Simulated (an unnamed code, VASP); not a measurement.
# CaS (Oldhamite) in two plane-wave programs, part 2 of 2

Aim: how closely do two programs agree when they are given the same cell, functional and k mesh? The cell is taken from a series of VASP runs on this material, whose earlier steps may have relaxed, scaled or displaced it; both programs get it as it stands.

VASP 6.6.1 and the unnamed code.

So far: Starting point; VASP: band structure, HSE06; the unnamed code: band structure, HSE06.

## (4) Side by side

Known differences besides the potentials themselves: exact exchange at q = 0 is treated differently, which shows on coarse meshes; VASP keeps PBE cores, the unnamed code makes them for the functional; the cutoff is 420 eV in the unnamed code and 350 eV in VASP; VASP takes a coarser grid for exact exchange (PRECFOCK = Fast). Total energies have different zeros and are not compared.

Both answers:

| quantity | unnamed code | VASP | difference |
| --- | --- | --- | --- |
| gap over the path points (eV) | 3.425 | 3.417 | +0.007 |

Levels at points of the path, from each program's valence-band top (eV; 3 filled, then empty):

| k (reciprocal lattice) | unnamed code | VASP |
| --- | --- | --- |
| 0.000 0.000 0.000 | 0.00 0.00 0.00 5.22 5.50 5.50 | 0.00 0.00 0.00 5.22 5.50 5.50 |
| 0.500 0.000 0.500 | -2.55 -0.91 -0.91 3.42 7.15 7.16 | -2.55 -0.91 -0.91 3.42 7.15 7.17 |
| 0.500 0.222 0.722 | -2.09 -1.84 -1.66 5.71 6.62 7.38 | -2.09 -1.84 -1.66 5.72 6.62 7.38 |
| 0.403 0.347 0.750 | -2.25 -2.03 -1.16 4.94 7.69 7.81 | -2.25 -2.03 -1.17 4.94 7.70 7.82 |
| 0.125 0.125 0.250 | -1.45 -0.56 -0.47 5.58 5.92 6.09 | -1.45 -0.56 -0.47 5.58 5.92 6.09 |
| 0.278 0.278 0.278 | -2.23 -0.79 -0.79 5.53 6.60 6.60 | -2.24 -0.80 -0.80 5.54 6.61 6.61 |
| 0.556 0.389 0.556 | -3.08 -1.51 -1.20 6.17 7.22 7.88 | -3.08 -1.51 -1.21 6.17 7.23 7.90 |
| 0.583 0.250 0.667 | -2.23 -2.01 -1.22 5.04 7.50 7.71 | -2.23 -2.02 -1.22 5.04 7.51 7.72 |
| 0.500 0.306 0.694 | -2.31 -1.89 -1.45 6.19 6.25 7.67 | -2.32 -1.89 -1.45 6.20 6.26 7.68 |
| 0.486 0.486 0.528 | -3.37 -1.24 -1.22 6.22 7.64 7.91 | -3.38 -1.25 -1.23 6.22 7.65 7.93 |

Among the levels compared at these points, filled levels agree within 6 meV and empty ones within 15 meV.

## (5) VASP: band structure, PBE0

Levels along a path test the potential and the projectors away from the mesh points.

The run reads the wave functions of an earlier VASP run, which isn't shown here.

INCAR reads:

```
SYSTEM = CaS
PREC = Accurate
ENCUT = 350
EDIFF = 1E-06
NELM = 100
ISMEAR = 0
SIGMA = 0.03
LREAL = .FALSE.
ALGO = Normal
LHFCALC = .TRUE.
AEXX = 0.25
GGA = PE
LASPH = .TRUE.
NBANDS = 14
PRECFOCK = Fast
HFRCUT = -1
LORBIT = 11
LWAVE = .FALSE.
LCHARG = .FALSE.
KPAR = 4
```

POSCAR reads:

```
CaS
1.0
    0.0000000000      2.8451500000      2.8451500000
    2.8451500000      0.0000000000      2.8451500000
    2.8451500000      2.8451500000      0.0000000000
Ca S
1 1
Direct
    0.0000000000      0.0000000000      0.0000000000
    0.5000000000      0.5000000000      0.5000000000
```

KPOINTS reads:

```
Automatic mesh
0
Gamma
4 4 4
0 0 0
```

KPOINTS_OPT reads:

```
Line mode
10
Line-mode
Reciprocal
  0.00000000   0.00000000   0.00000000 GAMMA
  0.50000000   0.00000000   0.50000000 X

  0.50000000   0.00000000   0.50000000 X
  0.50000000   0.25000000   0.75000000 W

  0.50000000   0.25000000   0.75000000 W
  0.37500000   0.37500000   0.75000000 K

  0.37500000   0.37500000   0.75000000 K
  0.00000000   0.00000000   0.00000000 GAMMA

  0.00000000   0.00000000   0.00000000 GAMMA
  0.50000000   0.50000000   0.50000000 L

  0.50000000   0.50000000   0.50000000 L
  0.62500000   0.25000000   0.62500000 U

  0.62500000   0.25000000   0.62500000 U
  0.50000000   0.25000000   0.75000000 W

  0.50000000   0.25000000   0.75000000 W
  0.50000000   0.50000000   0.50000000 L

  0.50000000   0.50000000   0.50000000 L
  0.37500000   0.37500000   0.75000000 K

  0.62500000   0.25000000   0.62500000 U
  0.50000000   0.00000000   0.50000000 X
```

Potentials, in the order of the species: Ca_sv and S (PBE family, release 64).

Command:

```
mpirun -np 4 vasp_std
```

Numbers of over 12 decimals in the logs are rounded to 6 here.

Log:

```text
[banner, memory and clock lines left out]
running    4 mpi-ranks, on    1 nodes
[...]
LDA part: xc-table for (Slater+PW92), standard interpolation
 found WAVECAR, reading the header
 POSCAR, INCAR and KPOINTS ok, starting setup
[...]
HFRCUT set to (new)   8.894993
 reading WAVECAR
 the WAVECAR file was read successfully
 initial charge from wavefunction
 entering main loop
       N       E                     dE             d eps       ncg     rms          rms(c)
DAV:   1    -0.122031108542E+02   -0.12203E+02   -0.59286E-01   254   0.698E+00    0.251E+00
DAV:   2    -0.122121990622E+02   -0.90882E-02   -0.37933E-02   274   0.160E+00    0.186E+00
DAV:   3    -0.122075319894E+02    0.46671E-02   -0.56139E-03   266   0.484E-01    0.120E+00
DAV:   4    -0.122068412768E+02    0.69071E-03   -0.17829E-03   280   0.238E-01    0.755E-01
[...]
DAV:   9    -0.122065227222E+02    0.35029E-05   -0.14153E-06   242   0.107E-02    0.262E-02
DAV:  10    -0.122065215989E+02    0.11233E-05   -0.58337E-07   184   0.699E-03    0.129E-02
DAV:  11    -0.122065212776E+02    0.32128E-06   -0.28954E-07   154   0.479E-03
   1 F= -.12206521E+02 E0= -.12206521E+02  d E =-.956917E-33
 Start KPOINTS_OPT (optional k-point list driver)
k-point batch [1-8\100]
       N       E                     dE             ncg
DAV:   1    -0.750127287823E+03   -0.22357E+04      224
DAV:   2    -0.166959826035E+04   -0.91947E+03      290
DAV:   3    -0.172827647060E+04   -0.58678E+02      284
DAV:   4    -0.172994311047E+04   -0.16666E+01      320
DAV:   5    -0.172997442208E+04   -0.31312E-01      294
DAV:   6    -0.172997491355E+04   -0.49146E-03      314
DAV:   7    -0.172997492326E+04   -0.97179E-05      272
DAV:   8    -0.172997492340E+04   -0.13171E-06      178
[...]
k-point batch [97-100\100]
       N       E                     dE             ncg
DAV:   1     0.143785331253E+04   -0.24569E+04      112
DAV:   2     0.101446531050E+04   -0.42339E+03      148
DAV:   3     0.990758576518E+03   -0.23707E+02      148
DAV:   4     0.990028133039E+03   -0.73044E+00      168
DAV:   5     0.990016631115E+03   -0.11502E-01      136
DAV:   6     0.990016517970E+03   -0.11315E-03      168
DAV:   7     0.990016516227E+03   -0.17428E-05      104
DAV:   8     0.990016516185E+03   -0.41981E-07      104
```

From OUTCAR (step 5):

```text
 POSITION                                       TOTAL-FORCE (eV/Angst)
 -----------------------------------------------------------------------------------
      0.00000      0.00000      0.00000         0.000000     -0.000000     -0.000000
      2.84515      2.84515      2.84515        -0.000000      0.000000      0.000000
 -----------------------------------------------------------------------------------
    total drift:                                0.000000      0.000000      0.000000

  FREE ENERGIE OF THE ION-ELECTRON SYSTEM (eV)
  ---------------------------------------------------
  free  energy   TOTEN  =       -12.2065212776 eV

  energy  without entropy=      -12.2065212776  energy(sigma->0) =      -12.20652128

[... 2 parts as in an earlier step ...]

[... 1 further part left out ...]
[key lines of the parts left out:]
E-fermi :   1.9986
```

The k-mesh is coarse for unscreened exact exchange, which converges slowly with it.

## (6) the unnamed code: band structure, PBE0

The same cell, functional, mesh and smearing now go to the unnamed code, which takes its cutoff from its data sets.

The cell is taken from a series of VASP runs on this material, whose earlier steps may have relaxed, scaled or displaced it; both programs get it as it stands.

input.yaml reads:

```yaml
crystal:
  lattice:
    - [0.0, 2.84515, 2.84515]
    - [2.84515, 0.0, 2.84515]
    - [2.84515, 2.84515, 0.0]
  atoms:
    - { symbol: Ca, position: [0.0, 0.0, 0.0] }
    - { symbol: S, position: [0.5, 0.5, 0.5] }
hamiltonian:
  xc: pbe0
  pseudopotentials: { kind: paw }
kpoints:
  mp_grid: { grid: [4, 4, 4] }
  band_path:
    path:
      - [0.0, 0.0, 0.0]
      - [0.5, 0.0, 0.5]
      - [0.5, 0.22222, 0.72222]
      - [0.40278, 0.34722, 0.75]
      - [0.125, 0.125, 0.25]
      - [0.27778, 0.27778, 0.27778]
      - [0.55556, 0.38889, 0.55556]
      - [0.58333, 0.25, 0.66667]
      - [0.5, 0.30556, 0.69444]
      - [0.48611, 0.48611, 0.52778]
      - [0.625, 0.25, 0.625]
      - [0.5, 0.0, 0.5]
    npoints: 1
scf:
  occupations: { method: gaussian, width: 0.03 }
  n_extra_bands: 7
output:
  forces: true
  stress: true
  eigenvalues: true
```

Command:

```
dft run input.yaml --threads 4 --pin off --max-ram 9216MiB --backend cpu --events-out ev --progress --plain --runs-dir out
```

Log:

```text
[...]
Crystal: 2 atoms, lattice volume = 46.062 Å³
Basis set: ecut = 420 eV, 893 PW (Γ), exchange–correlation on 54×54×54 points (8 copies of the dense FFT grid, shifted against one another)
Bands: 15, of which v1, the nominal top of the filled ones, is band 8 counted from 1 (7 counted from 0)
Symmetry: 48 space group operations
[...]
k-points: 8 of 64
[...]
--- Band table (eV; the first three rows and the last of 8) ---
  k-point 0: bands = [... 4 lower, -7.5660, 4.9998, 4.9998, 4.9998, 10.8975, 11.2129, 11.2129, 11.2129, ... 3 higher]
  k-point 1: bands = [... 4 lower, -7.1359, 3.0015, 4.2950, 4.2950, 11.1797, 12.1327, 12.1327, 13.2521, ... 3 higher]
  k-point 2: bands = [... 4 lower, -6.6478, 1.5510, 3.7525, 3.7525, 11.8905, 13.4127, 13.6526, 13.6526, ... 3 higher]
  k-point 7: bands = [... 4 lower, -6.7231, 2.9933, 2.9933, 3.2922, 11.8828, 11.8828, 13.1028, 13.8464, ... 3 higher]
[key lines of the parts left out:]
Free energy (F): -2725.238380 eV
Fermi energy:    7.056656 eV
P = ⅓ Tr σ = 0.2834 GPa (2.834 kbar)
```

Elapsed: 11 s, on 4 threads of Arm Neoverse V1, shared host; peak memory 0.54 GiB; 39 s of CPU time.

## (7) Differences

Both answers:

| quantity | unnamed code | VASP | difference |
| --- | --- | --- | --- |
| gap over the path points (eV) | 4.114 | 4.111 | +0.002 |

Levels at points of the path, from each program's valence-band top (eV; 3 filled, then empty):

| k (reciprocal lattice) | unnamed code | VASP |
| --- | --- | --- |
| 0.000 0.000 0.000 | 0.00 0.00 0.00 5.90 6.21 6.21 | 0.00 0.00 0.00 5.90 6.22 6.22 |
| 0.500 0.000 0.500 | -2.60 -0.92 -0.92 4.11 7.86 7.88 | -2.60 -0.93 -0.93 4.11 7.86 7.89 |
| 0.500 0.222 0.722 | -2.13 -1.87 -1.69 6.43 7.34 8.09 | -2.13 -1.87 -1.69 6.43 7.34 8.10 |
| 0.403 0.347 0.750 | -2.30 -2.06 -1.18 5.64 8.42 8.53 | -2.29 -2.06 -1.19 5.64 8.43 8.54 |
| 0.125 0.125 0.250 | -1.48 -0.57 -0.46 6.29 6.64 6.78 | -1.48 -0.58 -0.46 6.30 6.64 6.79 |
| 0.278 0.278 0.278 | -2.27 -0.81 -0.81 6.23 7.32 7.32 | -2.27 -0.81 -0.81 6.24 7.33 7.33 |
| 0.556 0.389 0.556 | -3.13 -1.54 -1.23 6.88 7.94 8.62 | -3.14 -1.54 -1.23 6.88 7.95 8.63 |
| 0.583 0.250 0.667 | -2.28 -2.05 -1.24 5.75 8.22 8.44 | -2.27 -2.05 -1.24 5.74 8.23 8.45 |
| 0.500 0.306 0.694 | -2.36 -1.93 -1.47 6.91 6.97 8.39 | -2.36 -1.93 -1.47 6.91 6.97 8.40 |
| 0.486 0.486 0.528 | -3.43 -1.27 -1.25 6.90 8.37 8.65 | -3.43 -1.28 -1.25 6.91 8.38 8.66 |

Among the levels compared at these points, filled levels agree within 9 meV and empty ones within 16 meV.

## (8) Results

```yaml
difference_in_gap_over_the_path_points_band_structure_hse06: 0.0073 eV
difference_in_gap_over_the_path_points_band_structure_pbe0: 0.0025 eV
```

What this shows: The difference in gap over the path points is 0.0073 eV (band structure, HSE06), within the 0.08 eV picked in this series as the mark of a large difference. Such differences can come from data sets, numerical settings and the points named under the comparisons, not from the functional's error against experiment.

[Lines on the potential files, build, host, timing and source positions are cut from VASP's logs without a mark.]

[Logs are printed without paths, hosts, clocks, repeated set-up lines and the standing remarks that a program may print on its own settings, such as how far it seeks lower states.]

[Hosts, paths, dates, database ids (printed as entryN), source tags and the programs' standing remarks are cut or masked in the printed files.]
